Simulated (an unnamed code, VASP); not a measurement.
# Pd3F: VASP beside the unnamed code

```xyz
4
Lattice="2.7876 0.0000 0.0000 0.0000 2.7876 0.0000 0.0000 0.0000 19.3873" Properties=species:S:1:pos:R:3 pbc="T T T"
Pd    1.3938    1.3938    4.0000
Pd    0.0000    0.0000    5.9437
Pd    1.3938    1.3938    7.8873
F     2.3230    2.3230    9.3577
```

Alike in both runs: functional PBE; k mesh 10 × 10 × 1; occupations gaussian, width 0.1 eV; no spin polarisation.

The unnamed code relaxed the structure, and its values are those at the end. VASP's run is a single point on that final structure, the one shown.

|  | VASP | unnamed code |
| --- | --- | --- |
| version | VASP 6.6.1 | unnamed code |
| potentials or method | VASP PAW PBE potentials, release 64 (Pd, F) | scalar-relativistic, plane waves, PAW |
| plane-wave cutoff (eV) | 520 | 420 |
| valence electrons in the cell | 37 | 61 |

```tsv
	VASP	unnamed code	unnamed code less VASP
gap on the k mesh at the Fermi level (eV)	none	none	-
rms of the force components (eV/Å)	0.213	0.193	-0.0200
work function, face that differs most (eV)	5.03	5.10	+0.072
```

A gap of «none» marks a metal or a gap that the smearing closes. The two sets of potentials don't hold the same shells in valence.

Caveats: an odd number of electrons without spin polarisation forces a metal; a magnetic or distorted state may lie lower.

Time and hardware:

|  | VASP | unnamed code |
| --- | --- | --- |
| wall time | not given | 70 s |
| run on | 1 core | 1 thread |
| processor | Intel Xeon 6975P-C (Granite Rapids) | Arm Neoverse V1 |
| launch command | `mpirun -np 1 vasp_std > vasp.out` | `dft run input.yaml --threads 1 --pin off --max-ram 3072MiB --backend cpu --events-out ev --progress --plain --runs-dir out` |

Each time is that of a single run on a host shared with other jobs, which can slow it. The unnamed code's time covers its whole relaxation, of 4 steps. The unnamed code was a development build. These times show the scale of the cost.
